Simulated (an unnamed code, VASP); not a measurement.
# AlP in two plane-wave programs

Wanted: the spread between two codes on one cell, functional and k mesh. Of the first pair: The cell is taken from a series of runs on this material, whose earlier steps may have relaxed, scaled, displaced or heated it; both programs get it as it stands.

Calculated with the unnamed code; plane waves, with VASP 6.6.1 beside it; LDA.

## Step 1: The structure

Symmetry: F-43m, No. 216, cubic system. The conventional cell has a = 5.434 Å, b = 5.434 Å, c = 5.434 Å, α = 90.00°, β = 90.00°, γ = 90.00°. Nearest to Al lie 4 P at 2.35 Å. Nearest to P lie 4 Al at 2.35 Å. Farther neighbours are not listed.

## Step 2: VASP: relaxation of cell and atoms, LDA, pair 1

The relaxed volume is the usual yardstick between codes: in a stiff, nearly cubic crystal its relative difference is about their pressure difference at one cell divided by the bulk modulus.

Lines of VASP's logs that name or quote its potential files are left out.

Contents of INCAR:

```
SYSTEM = AlP
PREC = Accurate
ENCUT = 500
EDIFF = 1E-07
NELM = 120
ISMEAR = 0
SIGMA = 0.01
LREAL = .FALSE.
ALGO = Normal
GGA = CA
NBANDS = 10
LORBIT = 11
LWAVE = .FALSE.
LCHARG = .FALSE.
ISIF = 3
IBRION = 2
NSW = 80
EDIFFG = -0.005
LASPH = .TRUE.
GGA_COMPAT = .FALSE.
NELMIN = 4
EFERMI = MIDGAP
```

Contents of POSCAR:

```
AlP
1.0
    0.0000000000      2.7169490000      2.7169490000
    2.7169490000      0.0000000000      2.7169490000
    2.7169490000      2.7169490000      0.0000000000
Al P
1 1
Direct
    0.0000000000      0.0000000000      0.0000000000
    0.7500000920      0.7500000920      0.7500000920
```

Contents of KPOINTS:

```
Automatic mesh
0
Gamma
8 8 8
0 0 0
```

Potentials, in the order of the species: Al and P (LDA family, release 64).

On the command line:

```
$ mpirun -np 1 vasp_std
```

Numbers of over 12 decimals in the logs are rounded to 6 here.

Output:

```text
[banner, memory and clock lines left out]
running    1 mpi-ranks, on    1 nodes
 distrk:  each k-point on    1 cores,    1 groups
 distr:  one band on    1 cores,    1 groups

 POSCAR found type information on POSCAR AlP
 POSCAR found :  2 types and       2 ions
 LDA part: xc-table for (Slater(with rela. corr.)+CA(PZ))
 , standard interpolation
 POSCAR, INCAR and KPOINTS ok, starting setup
 FFT: planning ... GRIDC
 FFT: planning ... GRID_SOFT
 FFT: planning ... GRID
 WAVECAR not read
 entering main loop
       N       E                     dE             d eps       ncg     rms          rms(c)
DAV:   1     0.972589764555E+01    0.97259E+01   -0.29126E+03   596   0.577E+02
DAV:   2    -0.110064813619E+02   -0.20732E+02   -0.19372E+02   746   0.900E+01
DAV:   3    -0.118431407020E+02   -0.83666E+00   -0.83540E+00   714   0.181E+01
DAV:   4    -0.118498366105E+02   -0.66959E-02   -0.66949E-02   738   0.196E+00
DAV:   5    -0.118499074105E+02   -0.70800E-04   -0.70799E-04   704   0.184E-01    0.470E+00
DAV:   6    -0.114833459204E+02    0.36656E+00   -0.73102E-01   638   0.337E+00    0.293E+00
DAV:   7    -0.114174601286E+02    0.65886E-01   -0.23276E-01   744   0.204E+00    0.146E+00
DAV:   8    -0.114123898971E+02    0.50702E-02   -0.17685E-02   628   0.660E-01    0.186E-01
DAV:   9    -0.114122323692E+02    0.15753E-03   -0.11675E-03   636   0.185E-01    0.571E-02
DAV:  10    -0.114122458161E+02   -0.13447E-04   -0.41359E-05   676   0.364E-02    0.173E-02
DAV:  11    -0.114122478216E+02   -0.20055E-05   -0.43534E-06   698   0.121E-02    0.129E-02
DAV:  12    -0.114122476020E+02    0.21960E-06   -0.14943E-06   640   0.527E-03    0.245E-03
DAV:  13    -0.114122475917E+02    0.10285E-07   -0.56044E-08   358   0.138E-03
   1 F= -.11412248E+02 E0= -.11412248E+02  d E =-.114122E+02
 curvature:   0.00 expect dE= 0.000E+00 dE for cont linesearch  0.000E+00
 trial: gam= 0.00000 g(F)=  0.224E-40 g(S)=  0.118E-04 ort = 0.000E+00 (trialstep = 0.100E+01)
 search vector abs. value=  0.118E-04
 bond charge predicted
       N       E                     dE             d eps       ncg     rms          rms(c)
DAV:   1    -0.114122609532E+02   -0.13351E-04   -0.25756E-04   628   0.793E-02    0.175E-02
DAV:   2    -0.114122520843E+02    0.88688E-05   -0.21263E-05   628   0.216E-02    0.995E-03
DAV:   3    -0.114122503664E+02    0.17179E-05   -0.61851E-06   686   0.111E-02    0.268E-03
DAV:   4    -0.114122502414E+02    0.12502E-06   -0.17461E-07   440   0.250E-03    0.222E-03
DAV:   5    -0.114122501859E+02    0.55515E-07   -0.58477E-08   302   0.126E-03
   2 F= -.11412250E+02 E0= -.11412250E+02  d E =-.259417E-05
 trial-energy change:   -0.000003  1 .order   -0.000002   -0.000012    0.000007
 step:   0.6227(harm=  0.6227)  dis= 0.00000  next Energy=   -11.412251 (dE=-0.367E-05)
 reached required accuracy - stopping structural energy minimisation
```

From OUTCAR (step 2):

```text
ion  position               nearest neighbor table
   1  0.000  0.000  0.000-   2 2.35   2 2.35   2 2.35   2 2.35
   2  0.750  0.750  0.750-   1 2.35   1 2.35   1 2.35   1 2.35

  LATTYP: Found a face centered cubic cell.
 ALAT       =     5.4338980000

 Subroutine GETGRP returns: Found 24 space group operations
 (whereof 24 operations were pure point group operations)

The static configuration has the point symmetry T_d .

 Found     29 irreducible k-points:

   k-points           NKPTS =     29   k-points in BZ     NKDIM =     29   number of bands    NBANDS=     10

   dimension x,y,z NGX =    28 NGY =   28 NGZ =   28
   dimension x,y,z NGXF=    56 NGYF=   56 NGZF=   56

   ENCUT  =  500.0 eV  36.75 Ry    6.06 a.u.   7.01  7.01  7.01*2*pi/ulx,y,z

   NELECT =       8.0000    total number of electrons

 k-points in reciprocal lattice and weights: Automatic mesh
   0.00000000  0.00000000  0.00000000       0.002
   0.12500000  0.00000000  0.00000000       0.016
   0.25000000  0.00000000  0.00000000       0.016
   0.37500000  0.00000000  0.00000000       0.016
   0.50000000  0.00000000  0.00000000       0.008
   0.12500000  0.12500000  0.00000000       0.012
   0.25000000  0.12500000  0.00000000       0.047
   0.37500000  0.12500000  0.00000000       0.047
   0.50000000  0.12500000  0.00000000       0.047
[...]
-0.37500000  0.50000000  0.12500000       0.023
  -0.25000000  0.50000000  0.25000000       0.012

 average (electrostatic) potential at core
       1 -73.1314       2 -83.6296

 E-fermi :   5.2827

 k-point     1 :       0.0000    0.0000    0.0000
  band No.  band energies     occupation
      1      -7.0081      2.00000
      2       4.5749      2.00000
      3       4.5749      2.00000
      4       4.5749      2.00000
      5       7.8084      0.00000
      6       9.0659      0.00000
      7       9.0659      0.00000
      8       9.0659      0.00000
      9      13.4028      0.00000
    ...

 k-point     2 :       0.1250    0.0000    0.0000
  band No.  band energies     occupation
      1      -6.8321      2.00000
      2       3.3237      2.00000
      3       4.4229      2.00000
      4       4.4229      2.00000
      5       8.2150      0.00000
      6       9.3538      0.00000
      7       9.3538      0.00000
      8       9.6035      0.00000
      9      12.8860      0.00000
    ...

 k-point     3 :       0.2500    0.0000    0.0000
  band No.  band energies     occupation
      1      -6.3353      2.00000
      2       1.3406      2.00000
      3       4.1231      2.00000
      4       4.1231      2.00000
      5       7.8129      0.00000
      6       9.6577      0.00000
      7       9.6577      0.00000
      8      11.4426      0.00000
      9      12.8539      0.00000
    ...

  Total       -0.0077282     -0.0077282     -0.0077282     -0.0000000      0.0000000      0.0000000
  in kB       -0.3083985     -0.3083985     -0.3083985     -0.0000000      0.0000000      0.0000000
  external PRESSURE =      -0.3083985 kB  Pullay stress =       0.0000000 kB

  energy-cutoff  :      500.00
  volume of cell :       40.15
      direct lattice vectors                 reciprocal lattice vectors
    -0.000000000  2.717785031  2.717785031    -0.183973344  0.183973344  0.183973344
     2.717785031 -0.000000000  2.717785031     0.183973344 -0.183973344  0.183973344
     2.717785031  2.717785031 -0.000000000     0.183973344  0.183973344 -0.183973344

 POSITION                                       TOTAL-FORCE (eV/Angst)
 -----------------------------------------------------------------------------------
      0.00000      0.00000      0.00000         0.000000      0.000000      0.000000
      4.07668      4.07668      4.07668        -0.000000     -0.000000     -0.000000
 -----------------------------------------------------------------------------------
    total drift:                               -0.000127     -0.000127     -0.000127

  FREE ENERGIE OF THE ION-ELECTRON SYSTEM (eV)
  ---------------------------------------------------
  free  energy   TOTEN  =       -11.4122501859 eV

  energy  without entropy=      -11.4122501859  energy(sigma->0) =      -11.41225019

 reached required accuracy - stopping structural energy minimisation

 total charge
# of ion       s       p       d       tot
------------------------------------------
    1        0.404   0.399   0.000   0.803
    2        1.014   1.603   0.000   2.617
--------------------------------------------------
tot          1.419   2.001   0.000   3.420

[... 3 further parts left out ...]
```

## Step 3: unnamed code: relaxation of cell and atoms, LDA, pair 1

The unnamed code runs on its PAW soft_1 files.

The same cell, functional (in two slightly different forms) and mesh now go to the unnamed code, which takes its cutoff from its data sets.

Contents of input.yaml:

```yaml
crystal:
  lattice:
    - [0.0, 2.7169490114, 2.7169490114]
    - [2.7169490114, 0.0, 2.7169490114]
    - [2.7169490114, 2.7169490114, 0.0]
  atoms:
    - { symbol: Al, position: [0.0, 0.0, 0.0] }
    - { symbol: P, position: [0.75, 0.75, 0.75] }
kpoints:
  mp_grid: { grid: [8, 8, 8] }
hamiltonian:
  xc: lda
  pseudopotentials: { kind: paw, paw: { folder: soft_1 }, xc_functional: pbe }
scf:
  occupations: { method: fixed }
output:
  forces: true
  stress: true
  eigenvalues: true
  write_density: true
  write_potential: true
  elf: true
  volumetric_format: npy
relax:
  adjacent_minimum: "off"
  f_tol: 0.001
  max_steps: 60
  cell: { stress_tol: 0.01 }
```

On the command line:

```
$ dft run input.yaml --threads 4 --pin off --max-ram 10240MiB --backend cpu --events-out ev --progress --plain --runs-dir out
```

Output:

```text
Engine: dft, x86_64-unknown-linux-gnu
Pseudopotentials: kind: paw
Pseudopotential: Al, paw, valence charge 3, recommended cutoff 420 eV (normal), soft_1/Al.paw
Pseudopotential: P, paw, valence charge 5, recommended cutoff 420 eV (normal), soft_1/P.paw
Functional definition: SPW92
  exchange = slater_x
  correlation = pw_c
Crystal: 2 atoms, lattice volume = 40.112 Å³
Basis set: ecut = 420 eV, 749 PW (Γ)
Bands: 8, of which v1, the nominal top of the filled ones, is band 4 counted from 1 (3 counted from 0)
Symmetry: 24 space group operations
Space group: F-43m (ITA 216), of the structure as read, at distance tolerance 3.4e-5 Å
k-points: 29 of 512 (time reversal used)
Non-local potential: Al, projectors of the file, l = 0: 2, l = 1: 2, l = 2: 1
Non-local potential: P, projectors of the file, l = 0: 2, l = 1: 2, l = 2: 1
PAW form: soft (Blöchl's): semilocal exchange-correlation on the pseudo side does not see the compensation charge
PAW frozen core: Al, regenerated for the run's functional, and the local potential with it (the file was generated under x = pbe(κ = 0.804, μ = 0.219515), c = pbe(β = 0.066725))
PAW frozen core: P, regenerated for the run's functional, and the local potential with it (the file was generated under x = pbe(κ = 0.804, μ = 0.219515), c = pbe(β = 0.066725))
PAW one-centre angular grid: Al, 110 points (default); XC on 64 Gauss nodes
PAW one-centre angular grid: P, 110 points (default); XC on 64 Gauss nodes
Initial density: superposition of atomic densities (chi_scale 0.1, normalization cell, long waves kept (reshape's long-wave potential 0.00 eV rms))
Initial wavefunctions: pseudopotential atomic-orbital guess
Functional: x = slater, c = lda
SCF iter   1: F=—  HF=-1240.425330 eV  |F-HF|=—  |Δ(HF+E_count)|=         —  Δρ=4.53e-2  dr2=1.07e0  ethr=3.10e-3  ⟨swp⟩=5.3  Hψ=1734  notcnv=0  defer=49
preconditioner: auto → none  [insulator: Δε(μ)=2.132 eV  Ē_g=10.244 eV  n_scr=8 (ndim 8)  ℏωp=16.6 eV  f_vac=0.000  ε∞_Penn≈3.6]
SCF iter   2: F=—  HF=-1240.072364 eV  |F-HF|=—  |Δ(HF+E_count)|=   3.53e-1  Δρ=1.80e-2  dr2=9.11e-2  ethr=3.10e-3  ⟨swp⟩=3.2  Hψ=684  notcnv=0  defer=51
SCF iter   3: F=—  HF=-1240.043579 eV  |F-HF|=—  |Δ(HF+E_count)|=   2.88e-2  Δρ=5.92e-3  dr2=1.10e-2  ethr=1.14e-3  ⟨swp⟩=2.0  Hψ=289  notcnv=0  defer=53
SCF iter   4: F=—  HF=-1240.040143 eV  |F-HF|=—  |Δ(HF+E_count)|=   3.44e-3  Δρ=5.20e-4  dr2=1.09e-4  ethr=1.37e-4  ⟨swp⟩=2.9  Hψ=359  notcnv=0  defer=53
SCF iter   5: F=—  HF=-1240.040119 eV  |F-HF|=—  |Δ(HF+E_count)|=   2.41e-5  Δρ=4.32e-5  dr2=7.56e-7  ethr=1.36e-6  ⟨swp⟩=2.5  Hψ=403  notcnv=0  defer=52
SCF iter   6: F=—  HF=-1240.040120 eV  |F-HF|=—  |Δ(HF+E_count)|=   8.45e-7  Δρ=1.52e-5  dr2=7.04e-8  ethr=1.25e-9  ⟨swp⟩=12.7  Hψ=2295  notcnv=0
SCF iter   7: F=-1240.040120 eV  HF=-1240.040120 eV  |F-HF|=3.46e-10  |Δ(HF+E_count)|=   2.25e-8  Δρ=1.41e-6  dr2=7.35e-10  ethr=8.80e-10  ⟨swp⟩=6.1  Hψ=1247  notcnv=0
SCF 1 converged in 7 iterations: F = -1240.040120 eV  dr2 = 7.35e-10
  greatest PAW one-centre occupation: 0.770 electrons in one spin orbital (limit 2), on the P atom at site 1 (counted from 0), in its partial waves of l = 0
relax step   1: F+E_penalty+E_count = -1240.04011971 eV  Δ(F+E_penalty+E_count) = +0.000e0 eV  max|allowed force component| = 1.758e-16 eV/Å  Δτ_max = 0.0000 Å  P = +0.001 GPa  Ω = 40.112 Å³  (7 SCF iters, dr2 threshold 1.00e-7 eV, accepted)
Initial density: handed on by an earlier stage of this run
Initial wavefunctions: pseudopotential atomic-orbital guess (no wavefunctions were taken with the density)
iter 1 solved again at ethr=3.92e-7 eV; its pass at ethr=3.10e-3 eV (dr2=3.14e-5 eV) is discarded
SCF iter   1: F=—  HF=-1240.040120 eV  |F-HF|=—  |Δ(HF+E_count)|=         —  Δρ=2.96e-6  dr2=2.44e-9  ethr=3.92e-7  ⟨swp⟩=3.2  Hψ=2462  notcnv=0  defer=54
eigensolver tolerance schedule: the retry pair's looser diagonalisation over-reported the residual by 12882.32 of it (diagonalisation noise at an unbounded share of the residual, at the tolerance the schedule requests for it); recorded, not acted on — ethr = c·dr2/N_el stays at c = 1.0e-1
preconditioner: auto → none  [insulator: Δε(μ)=1.419 eV  Ē_g=9.951 eV  n_scr=8 (ndim 8)  ℏωp=16.6 eV  f_vac=0.000  ε∞_Penn≈3.8]
SCF iter   2: F=—  HF=-1240.040120 eV  |F-HF|=—  |Δ(HF+E_count)|=   9.36e-8  Δρ=7.98e-7  dr2=1.87e-10  ethr=3.04e-11  ⟨swp⟩=3.9  Hψ=480  notcnv=0  defer=51
SCF iter   3: F=—  HF=-1240.040120 eV  |F-HF|=—  |Δ(HF+E_count)|=  4.05e-11  Δρ=4.04e-7  dr2=3.86e-11  ethr=2.34e-12  ⟨swp⟩=2.2  Hψ=333  notcnv=0  defer=51
SCF iter   4: F=—  HF=-1240.040120 eV  |F-HF|=—  |Δ(HF+E_count)|=  4.09e-12  Δρ=1.24e-7  dr2=4.02e-12  ethr=4.83e-13 (applied; sched 1.00e-12)  ⟨swp⟩=1.0  Hψ=232  notcnv=0  defer=51
SCF iter   5: F=-1240.040120 eV  HF=-1240.040120 eV  |F-HF|=4.55e-13  |Δ(HF+E_count)|=    0.00e0  Δρ=8.49e-9  dr2=1.81e-14  ethr=1.00e-12  ⟨swp⟩=10.1  Hψ=1860  notcnv=0
SCF 2 converged in 5 iterations: F = -1240.040120 eV  dr2 = 1.81e-14
relax step   2: F+E_penalty+E_count = -1240.04011971 eV  Δ(F+E_penalty+E_count) = -1.103e-10 eV  max|allowed force component| = 1.434e-16 eV/Å  Δτ_max = 0.0000 Å  P = +0.001 GPa  Ω = 40.112 Å³  stress off target by 1.42e-3 GPa  SCF on the basis re-selected at this cell (its energy is not comparable with the rows above)  (5 SCF iters)
basis re-selected at this cell: Δ(F+E_penalty+E_count) = -1.103e-10 eV, ΔP = -0.000 GPa vs the last step (what re-selecting the basis moved, of the pressure what is left beyond the Pulay correction that the steps carried, after the strain that the cell walked since its last selection, with what the two solves' SCF thresholds leave and, on support functions, any second-order correction that the steps lacked; it is no  [...]
SCF converged after 5 iterations
Free energy (F): -1240.040120 eV
Harris-Foulkes:  -1240.040120 eV  (|F-HF|=4.55e-13)
Internal energy: -1240.040120 eV  (E = F + TS)
E sigma→0 (E₀):  -1240.040120 eV
Fermi energy:    4.992809 eV
--- Per-component energies (eV) ---
  E_band       = 3.987777
  E_kinetic    = 92.577054
  E_local      = -78.920863  (includes V_loc(G=0)·N_el)
  E_nonlocal   = 44.634650
  E_hartree    = 24.620897
  E_xc         = -110.043375
  E_vxc        = -91.315280  (∫ρ·V_xc dr)
  E_paw        = -974.659608  (= ΣΔE_a)
  E_vpaw       = -12.229575  (= ΣTr[D̂ρ^β])
  E_aug_tail   = -0.000004  (compensation charges beyond the density's cutoff)
  E_ewald      = -238.421940
  E_core_change = 0.173068  (= ΣΔE_core)
  E_smearing   = -0.000000  (= −TS)
  E_closure    = -0.000000  (closes the sum)
  Σ components = -1240.040120   (vs F -1240.040120, Δ=0.00e0)
--- Forces (eV/Å), atoms counted from 1 ---
  atom   1  Al    -0.00000000     0.00000000     0.00000000
  atom   2  P      0.00000000    -0.00000000    -0.00000000
  max |Σ_I F_I| component: 9.25e-18 eV/Å
--- Stress (GPa, compression-positive) ---
        0.001419       0.000000      -0.000000
        0.000000       0.001419       0.000000
       -0.000000       0.000000       0.001419
  P = ⅓ Tr σ = 0.0014 GPa (0.014 kbar)
--- Band table (eV; the first three rows and the last of 29) ---
  k-point 0: bands = ["-6.5965", "4.9928", "4.9928", "4.9928", "8.2183", "9.4871", "9.4871", "9.4871"]
  k-point 1: bands = ["-6.4206", "3.7409", "4.8414", "4.8414", "8.6304", "9.7737", "9.7737", "10.0205"]
  k-point 2: bands = ["-5.9244", "1.7580", "4.5426", "4.5426", "8.2298", "10.0751", "10.0751", "11.8605"]
  k-point 28: bands = ["-4.1317", "-0.0005", "1.7305", "2.0980", "9.2124", "10.9025", "11.0096", "11.2927"]
--- Relaxed structure (1 steps of the walk, 1 accepted, 1 SCFs on fresh bases) ---
  F+E_penalty+E_count = -1240.04011971 eV   max|allowed force component| = 1.434e-16 eV/Å   (the final SCF, on the basis selected at the relaxed cell)
  cell:  # Å, volume = 40.1120 Å³
    - [0.0, 2.7169490114, 2.7169490114]
    - [2.7169490114, 0.0, 2.7169490114]
    - [2.7169490114, 2.7169490114, 0.0]
  atoms:
    - { symbol: Al, position: [0.0, 0.0, 0.0] }
    - { symbol: P, position: [0.75, 0.75, 0.75] }
```

The job ended after 0.72 s (4 threads of Intel Xeon Platinum 8488C (Sapphire Rapids), shared host; peak memory 0.36 GiB).

In the SCF lines HF is the Harris–Foulkes energy and dr2 the Hartree energy of the density residual, in eV; the loop may stop once dr2 is under the threshold and the program's other checks hold. Hψ counts applications of the Hamiltonian.

## Step 4: Differences

Known differences besides the potentials themselves: the two LDA forms differ slightly; fixed occupations in the unnamed code, narrow Gaussian smearing in VASP; the cutoff is 420 eV in the unnamed code and 500 eV in VASP; VASP's log shows a relativistic correction to its local exchange, the unnamed code's none; the unnamed code adds a Pulay correction to the stress that steers its cell, VASP none. Total energies have different zeros and are not compared.

Both answers:

| quantity | unnamed code | VASP | difference |
| --- | --- | --- | --- |
| volume (Å³) | 40.11 | 40.15 | -0.09 % |
| edge a after relaxation, in the typed setting (Å) | 3.842 | 3.844 | -0.03 % |

(Continued in part 2 of 2.)

[Lines on the potential files, build, host, timing and source positions are cut from VASP's logs without a mark.]

[Logs are printed without paths, hosts, clocks, repeated set-up lines and the standing remarks that a program may print on its own settings, such as how far it seeks lower states.]

[Hosts, paths, dates, database ids (printed as entryN), source tags and the programs' standing remarks are cut or masked in the printed files.]

[VASP runs that did not converge can be left out without a line of their own.]
